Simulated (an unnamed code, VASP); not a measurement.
# SiO2: VASP beside the unnamed code

Wanted: the spread between two codes on one cell, functional and k mesh. Of the first pair: The structure shown is the start of the unnamed-code relaxation below; VASP solves that cell, so the two are compared at the walk's first step.

Program: the unnamed code. Level of theory: plane waves, with VASP 6.6.1 beside it; PBE. Results are calculated unless marked as measured.

**1. The starting structure**

The cell holds 3 atoms: 1 Si and 2 O. Cell: a = 2.933 Å, b = 2.933 Å, c = 27.484 Å, α = 90.0°, β = 90.0°, γ = 60.0°. Vacuum lies along c. The height across the vacuum is the one that the program set for its solve, not the one typed.

**2. The unnamed code: relaxation, PBE**

The unnamed code runs on its default PAW (the set named soft_2) files.

The two programs are compared at the cell with which this relaxation starts, whose forces are those of its first step.

File input.yaml:

```yaml
crystal:
  lattice:
    - [2.93344264, 0.0, 0.0]
    - [1.46672132, 2.54043585, 0.0]
    - [0.0, 0.0, 18.03074667]
  atoms:
    - { symbol: Si, position: [0.33333333, 0.33333333, 0.5] }
    - { symbol: O, position: [0.0, 0.0, 0.44892309] }
    - { symbol: O, position: [0.66666667, 0.66666667, 0.55107691] }
  periodic: [true, true, false]
kpoints:
  mp_grid: { grid: [10, 10, 1] }
scf:
  occupations: { method: fermi_dirac, width: 0.05 }
hamiltonian:
  xc: pbe
  pseudopotentials: { kind: paw }
output:
  forces: true
  stress: true
relax:
  f_tol: 0.02
  max_steps: 50
  cell: {}
```

Started as:

```bash
$ dft run input.yaml --threads 4 --pin off --max-ram 8192MiB --backend cpu --events-out ev --progress --plain --runs-dir out
```

Numbers of over 12 decimals in the logs are rounded to 6 here.

Output:

```text
Warning: crystal.periodic: the lattice vector that does not repeat stood 0.000° off the slab's normal, 18.031 Å along it as the deck builds it. The run solves the slab on a vector along the normal, 27.484 Å long, with every atom where it was (on the deck's vector they left 16.19 Å outside them, and the widest stretch free of ions among them is 0.92 Å). A fractional position that the run reports is one of the run's ce [...]
crystal.periodic: the lattice vector that does not repeat stood 0.000° off the slab's normal, 18.031 Å along it as the deck builds it. The run solves the slab on a vector along the normal, 27.484 Å long, with every atom where it was (on the deck's vector they left 16.19 Å outside them, and the widest stretch free of ions among them is 0.92 Å). A fractional position that the run reports is one of the run's cell, which [...]
Engine: dft, x86_64-unknown-linux-gnu
Pseudopotentials: kind: paw
Pseudopotential: Si, paw, valence charge 4, recommended cutoff 420 eV (normal), Si.paw
Pseudopotential: O, paw, valence charge 6, recommended cutoff 420 eV (normal), O.paw
Functional definition: PBE
  parameter kappa = 0.804
  parameter beta = 0.066725
  exchange = pbe_x(kappa = kappa, mu = beta*pi^2/3)
  correlation = pbe_c(beta = beta)
Crystal: 3 atoms, lattice volume = 204.816 Å³
Basis set: ecut = 420 eV, 3943 PW (Γ), exchange–correlation on 40×40×384 points (8 copies of the dense FFT grid, shifted against one another)
Bands: 12, of which v1, the nominal top of the filled ones, is band 8 counted from 1 (7 counted from 0)
Symmetry: 12 space group operations
Space group: P-3m1 (ITA 164), of the structure as read, at distance tolerance 5.9e-5 Å
k-points: 14 of 100
Non-local potential: Si, projectors of the file, l = 0: 2, l = 1: 2, l = 2: 2
Non-local potential: O, projectors of the file, l = 0: 2, l = 1: 2, l = 2: 1
PAW form: soft (Blöchl's): semilocal exchange-correlation on the pseudo side does not see the compensation charge
PAW one-centre angular grid: Si, 110 points (default); XC on 64 Gauss nodes
PAW one-centre angular grid: O, 110 points (default); XC on 64 Gauss nodes
Initial density: superposition of atomic densities (neutral atoms: chi_scale 0, normalization atom), corrected by the library's trained network
Initial wavefunctions: pseudopotential atomic-orbital guess
Functional: x = pbe(κ = 0.804, μ = 0.219515), c = pbe(β = 0.066725)
SCF iter   1: F=—  HF=-1772.386972 eV  |F-HF|=—  |Δ(HF+E_count)|=         —  Δρ=1.40e-3  dr2=3.54e-3  ethr=1.77e-3  ⟨swp⟩=12.4  Hψ=1850  notcnv=0
preconditioner: auto → none  [insulator: Δε(μ)=3.849 eV  Ē_g=15.576 eV  σ=0.050 eV  W_gap=1.00  n_scr=14 (ndim 8)  ℏωp=10.4 eV  f_vac=0.816  D(μ)=0.00/eV (n_scr^D=0)  ε∞_Penn≈1.4]
SCF iter   2: F=—  HF=-1772.386881 eV  |F-HF|=—  |Δ(HF+E_count)|=   9.12e-5  Δρ=7.60e-4  dr2=5.83e-4  ethr=2.21e-5  ⟨swp⟩=4.1  Hψ=609  notcnv=0
[...]
iter 1 solved again at ethr=8.49e-8 eV; its pass at ethr=3.10e-3 eV (dr2=1.36e-5 eV) is discarded
SCF iter   1: F=—  HF=-1773.157407 eV  |F-HF|=—  |Δ(HF+E_count)|=         —  Δρ=1.03e-4  dr2=1.52e-5  ethr=8.49e-8  ⟨swp⟩=4.6  Hψ=1670  notcnv=0
preconditioner: auto → none  [insulator: Δε(μ)=6.575 eV  Ē_g=17.768 eV  σ=0.050 eV  W_gap=1.00  n_scr=16 (ndim 8)  ℏωp=11.3 eV  f_vac=0.814  D(μ)=0.00/eV (n_scr^D=0)  ε∞_Penn≈1.4]
SCF iter   2: F=—  HF=-1773.157457 eV  |F-HF|=—  |Δ(HF+E_count)|=   5.02e-5  Δρ=2.65e-5  dr2=3.95e-7  ethr=8.49e-8  ⟨swp⟩=2.8  Hψ=336  notcnv=0
SCF iter   3: F=—  HF=-1773.157457 eV  |F-HF|=—  |Δ(HF+E_count)|=   3.63e-9  Δρ=1.27e-5  dr2=7.11e-8  ethr=2.40e-10  ⟨swp⟩=8.4  Hψ=977  notcnv=0
SCF iter   4: F=-1773.157457 eV  HF=-1773.157457 eV  |F-HF|=8.18e-9  |Δ(HF+E_count)|=   3.23e-8  Δρ=4.39e-6  dr2=2.11e-8  ethr=2.40e-10  ⟨swp⟩=6.5  Hψ=772  notcnv=0
SCF 6 converged in 4 iterations: F = -1773.157457 eV  dr2 = 2.11e-8
relax step   6: F+E_penalty+E_count = -1773.15745729 eV  Δ(F+E_penalty+E_count) = -4.922e-5 eV  max|allowed force component| = 1.443e-3 eV/Å  Δτ_max = 0.0010 Å  P = +0.008 N/m  Ω = 173.707 Å³  energy of the carried Pulay correction = +2.401e-2 eV  fix = [c, alpha, beta]  reactions: c +0.000 N/m  (4 SCF iters, dr2 threshold 3.84e-8 eV, accepted)
[...]
relax step   7: F+E_penalty+E_count = -1773.14853747 eV  Δ(F+E_penalty+E_count) = +8.920e-3 eV  max|allowed force component| = 5.526e-3 eV/Å  Δτ_max = 0.0000 Å  P = -0.334 N/m  Ω = 173.707 Å³  fix = [c, alpha, beta]  reactions: c -0.000 N/m  stress off target by 3.34e-1 N/m on what of the cell is left free  SCF on the basis re-selected at this cell (its energy is not comparable with the rows above)  (7 SCF iters)
[...]
relax step   8: F+E_penalty+E_count = -1773.14904032 eV  Δ(F+E_penalty+E_count) = -5.028e-4 eV  max|allowed force component| = 1.904e-3 eV/Å  Δτ_max = 0.0007 Å  P = +0.012 N/m  Ω = 173.286 Å³  energy of the carried Pulay correction = +3.545e-4 eV  fix = [c, alpha, beta]  reactions: c +0.000 N/m  (4 SCF iters, dr2 threshold 1.99e-7 eV, accepted)
[...]
relax step   9: F+E_penalty+E_count = -1773.14865818 eV  Δ(F+E_penalty+E_count) = +3.821e-4 eV  max|allowed force component| = 1.839e-3 eV/Å  Δτ_max = 0.0000 Å  P = +0.004 N/m  Ω = 173.286 Å³  fix = [c, alpha, beta]  reactions: c +0.000 N/m  stress off target by 3.68e-3 N/m on what of the cell is left free  SCF on the basis re-selected at this cell (its energy is not comparable with the rows above)  (6 SCF iters)
basis re-selected at this cell: Δ(F+E_penalty+E_count) = +3.821e-4 eV, ΔP = -0.008 N/m vs the last step (what re-selecting the basis moved, of the pressure what is left beyond the Pulay correction that the steps carried, after the strain that the cell walked since its last selection, with what the two solves' SCF thresholds leave and, on support functions, any second-order correction that the steps lacked; it is no m [...]
SCF converged after 6 iterations
Free energy (F): -1773.148658 eV
Harris-Foulkes:  -1773.148658 eV  (|F-HF|=9.09e-12)
Internal energy: -1773.148658 eV  (E = F + TS)
E sigma→0 (E₀):  -1773.148658 eV
Fermi energy:    -5.601620 eV
--- Per-component energies (eV) ---
  E_band       = -254.069966
  E_kinetic    = 403.954128
  E_local      = -22044.432911  (includes V_loc(G=0)·N_el)
  E_nonlocal   = 117.822489
  E_hartree    = 10791.471212
  E_xc         = -205.699708
  E_vxc        = -239.304443  (∫ρ·V_xc dr)
  E_paw        = -829.782181  (= ΣΔE_a)
  E_vpaw       = -75.056820  (= ΣTr[D̂ρ^β])
  E_aug_tail   = 0.005046  (compensation charges beyond the density's cutoff)
  E_ewald      = 9993.513266
  E_smearing   = -0.000000  (= −TS)
  E_closure    = -0.000000  (closes the sum)
  Σ components = -1773.148658   (vs F -1773.148658, Δ=0.00e0)
--- Forces (eV/Å), atoms counted from 1 ---
  atom   1  Si    -0.00000000    -0.00000000     0.00000000
  atom   2  O      0.00000000     0.00000000     0.00183893
  atom   3  O     -0.00000000    -0.00000000    -0.00183893
  max |Σ_I F_I| component: 1.85e-17 eV/Å
--- 2D stress c σ (N/m, compression-positive) ---
        0.003684       0.000000       0.000000
        0.000000       0.003684       0.000000
        0.000000       0.000000       0.000000
  P = ½ c Tr σ = 0.0037 N/m
--- Relaxed structure (7 steps of the walk, 7 accepted, 2 SCFs on fresh bases) ---
  F+E_penalty+E_count = -1773.14865818 eV   max|allowed force component| = 1.839e-3 eV/Å   (the final SCF, on the basis selected at the relaxed cell)
  cell:  # Å, volume = 173.2862 Å³
    - [2.698225, 0.0, 0]
    - [1.349112, 2.336731, 0]
    - [0, 0, 27.483819]
  atoms:
    - { symbol: Si, position: [0.333333, 0.333333, 0.328025] }
    - { symbol: O, position: [0, 0, 0.294701] }
    - { symbol: O, position: [0.666667, 0.666667, 0.361348] }
```

Elapsed: 14 s, on 4 threads of Intel Xeon Platinum 8375C at 2.90GHz (Ice Lake), shared host; peak memory 0.43 GiB.

In the SCF lines HF is the Harris–Foulkes energy and dr2 the Hartree energy of the density residual, in eV; the loop may stop once dr2 is under the threshold and the program's other checks hold. Hψ counts applications of the Hamiltonian.

**3. VASP: single point, PBE, start cell, pair 1**

The same cell, functional, mesh and smearing now go to VASP, with its own data sets.

Lines of VASP's logs that name or quote its potential files are left out.

File INCAR:

```
SYSTEM = SiO2
PREC = Accurate
ENCUT = 520
EDIFF = 1E-06
NELM = 120
ISMEAR = -1
SIGMA = 0.05
LREAL = .FALSE.
ALGO = Normal
GGA = PE
NBANDS = 14
LORBIT = 11
LWAVE = .FALSE.
LCHARG = .FALSE.
ISIF = 2
LDIPOL = .TRUE.
IDIPOL = 3
DIPOL = 0.5 0.5 0.328
LVHAR = .TRUE.
LASPH = .TRUE.
GGA_COMPAT = .FALSE.
EFERMI = MIDGAP
NELMDL = -8
```

File POSCAR:

```
SiO2
1.0
    2.9334430000      0.0000000000      0.0000000000
    1.4667210000      2.5404360000      0.0000000000
    0.0000000000      0.0000000000     27.4838190000
Si O
1 2
Direct
    0.3333332197      0.3333333333      0.3280247552
    0.0000000000      0.0000000000      0.2945158022
    0.6666667803      0.6666666667      0.3615337446
```

File KPOINTS:

```
Automatic mesh
0
Gamma
10 10 1
0 0 0
```

PAW data sets: Si and O (PBE family, release 64).

Started as:

```bash
$ mpirun -np 1 vasp_std
```

Output:

```text
[banner, memory and clock lines left out]
running    1 mpi-ranks, on    1 nodes
 distrk:  each k-point on    1 cores,    1 groups
 distr:  one band on    1 cores,    1 groups

 POSCAR found type information on POSCAR SiO
 POSCAR found :  2 types and       3 ions
 LDA part: xc-table for (Slater+PW92), standard interpolation
 POSCAR, INCAR and KPOINTS ok, starting setup
 FFT: planning ... GRIDC
 FFT: planning ... GRID_SOFT
 FFT: planning ... GRID
 WAVECAR not read
 entering main loop
       N       E                     dE             d eps       ncg     rms          rms(c)
DAV:   1     0.141962517054E+03    0.14196E+03   -0.58382E+03   424   0.823E+02
DAV:   2    -0.668927162379E+01   -0.14865E+03   -0.13103E+03   714   0.184E+02
DAV:   3    -0.238872559789E+02   -0.17198E+02   -0.17055E+02   518   0.842E+01
DAV:   4    -0.242212884604E+02   -0.33403E+00   -0.33325E+00   524   0.132E+01
DAV:   5    -0.242273749965E+02   -0.60865E-02   -0.60845E-02   494   0.167E+00
DAV:   6    -0.242275491564E+02   -0.17416E-03   -0.17415E-03   536   0.280E-01
DAV:   7    -0.242275555081E+02   -0.63517E-05   -0.63512E-05   518   0.476E-02
DAV:   8    -0.242275557729E+02   -0.26482E-06   -0.26485E-06   484   0.938E-03    0.997E+00
DAV:   9    -0.220315682160E+02    0.21960E+01   -0.73452E+00   458   0.214E+01    0.426E+00
DAV:  10    -0.220350246649E+02   -0.34564E-02   -0.30271E-01   506   0.443E+00    0.196E+00
DAV:  11    -0.220305032050E+02    0.45215E-02   -0.20216E-02   482   0.142E+00    0.831E-01
DAV:  12    -0.220322884726E+02   -0.17853E-02   -0.88180E-03   494   0.910E-01    0.135E-01
DAV:  13    -0.220324652697E+02   -0.17680E-03   -0.64507E-04   532   0.190E-01    0.443E-02
DAV:  14    -0.220324903991E+02   -0.25129E-04   -0.56061E-05   512   0.668E-02    0.109E-02
DAV:  15    -0.220325944511E+02   -0.10405E-03   -0.10044E-05   512   0.241E-02    0.677E-03
DAV:  16    -0.220326716865E+02   -0.77235E-04   -0.11778E-05   500   0.161E-02    0.389E-03
DAV:  17    -0.220327205072E+02   -0.48821E-04   -0.80612E-06   476   0.124E-02    0.287E-03
DAV:  18    -0.220327379928E+02   -0.17486E-04   -0.12745E-06   468   0.459E-03    0.111E-03
DAV:  19    -0.220327648607E+02   -0.26868E-04   -0.91774E-07   394   0.412E-03    0.847E-04
DAV:  20    -0.220327761989E+02   -0.11338E-04   -0.43921E-07   408   0.250E-03    0.846E-04
DAV:  21    -0.220327790652E+02   -0.28663E-05   -0.49014E-08   394   0.146E-03    0.316E-04
DAV:  22    -0.220327808256E+02   -0.17604E-05   -0.41549E-08   364   0.877E-04    0.154E-04
DAV:  23    -0.220327813898E+02   -0.56421E-06   -0.13232E-08   388   0.578E-04
   1 F= -.22032781E+02 E0= -.22032781E+02  d E =-.865121E-18
```

[end of part 1 of 2]

[Lines on the potential files, build, host, timing and source positions are cut from VASP's logs without a mark.]

[Logs are printed without paths, hosts, clocks, repeated set-up lines and the standing remarks that a program may print on its own settings, such as how far it seeks lower states.]

[Hosts, paths, dates, database ids (printed as entryN), source tags and the programs' standing remarks are cut or masked in the printed files.]

[VASP runs that did not converge can be left out without a line of their own.]
